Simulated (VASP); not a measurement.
An input for VASP 6.6.1 (ZrHg):

File run.py:

```python
from ase.calculators.vasp import Vasp
from ase.dft.bandgap import bandgap
from ase.io import read

atoms = read('POSCAR')
atoms.set_initial_magnetic_moments([[0.009, 0.0, -0.039], [0.0, -0.0, 0.0]])
calc = Vasp(
    directory='calc',
    xc='r2scan',
    pp='PBE',
    setups='minimal',
    prec='Accurate',
    encut=500,
    ediff=1e-06,
    ismear=-1,
    sigma=0.1,
    lreal=False,
    lasph=True,
    nelm=80,
    algo='Normal',
    isif=2,
    lwave=False,
    lcharg=False,
    lnoncollinear=True,
    lorbit=11,
    lmaxmix=4,
    lmixtau=True,
    ivdw=4,
    kpts=[6, 6, 5],
    gamma=True,
)
atoms.calc = calc

print('energy (eV):', atoms.get_potential_energy())
print('free energy (eV):', atoms.get_potential_energy(force_consistent=True))
print('forces (eV/A):')
print(atoms.get_forces())
print('stress (eV/A^3, Voigt):', atoms.get_stress())
print('Fermi level (eV):', calc.get_fermi_level())
gap, top, bottom = bandgap(calc)
print('band gap (eV):', gap, 'from (spin, k, band)', top, 'to', bottom)
```

Contents of POSCAR:

```
ZrHg
1.0
    3.1470000000      0.0000000000      0.0000000000
    0.0000000000      3.1470000000      0.0000000000
    0.0000000000      0.0000000000      4.1700000000
Hg Zr
1 1
Direct
    0.0000000000      0.0000000000      0.0000000000
    0.5000000000      0.5000000000      0.5000000000
```

Potentials or basis: VASP PAW PBE potentials, release 64 (Hg, Zr_sv).

Command:

```bash
$ python run.py
```

Task: What does the program do with it?

Result: The run stopped without a result. It printed:

Output:

```text
Traceback (most recent call last):
  ...
ase.calculators.calculator.CalculationFailed: vasp in <dir> returned an error: 1 stderr is in vasp.out
```

OUTCAR:

```text
ENCUT = 500.000000
   EDIFF = 1.00e-06
   METAGGA = R2SCAN
   PREC = Accurate
   ISIF = 2
   ISMEAR = -1
   LORBIT = 11
   NELM = 80
   IVDW = 4
   LASPH = .TRUE.
   LNONCOLLINEAR = .TRUE.
   LREAL = .FALSE.
   ISPIN = 2
```

Among its messages:

```text
vdw_forces_dDsC: ERROR unsupported xc-functional: please define parameters VDW_S6 (ATT0) and VDW_SR (BTT0) for this functional ---->  I REFUSE TO CONTINUE WITH THIS SICK JOB ... BYE!!! <----
```

The VASP run behind this (2 atoms in its input) lasted 4.4 s of wall time on one MPI rank of Intel Xeon Platinum 8488C (Sapphire Rapids). The host was shared with other jobs, which can slow a run.
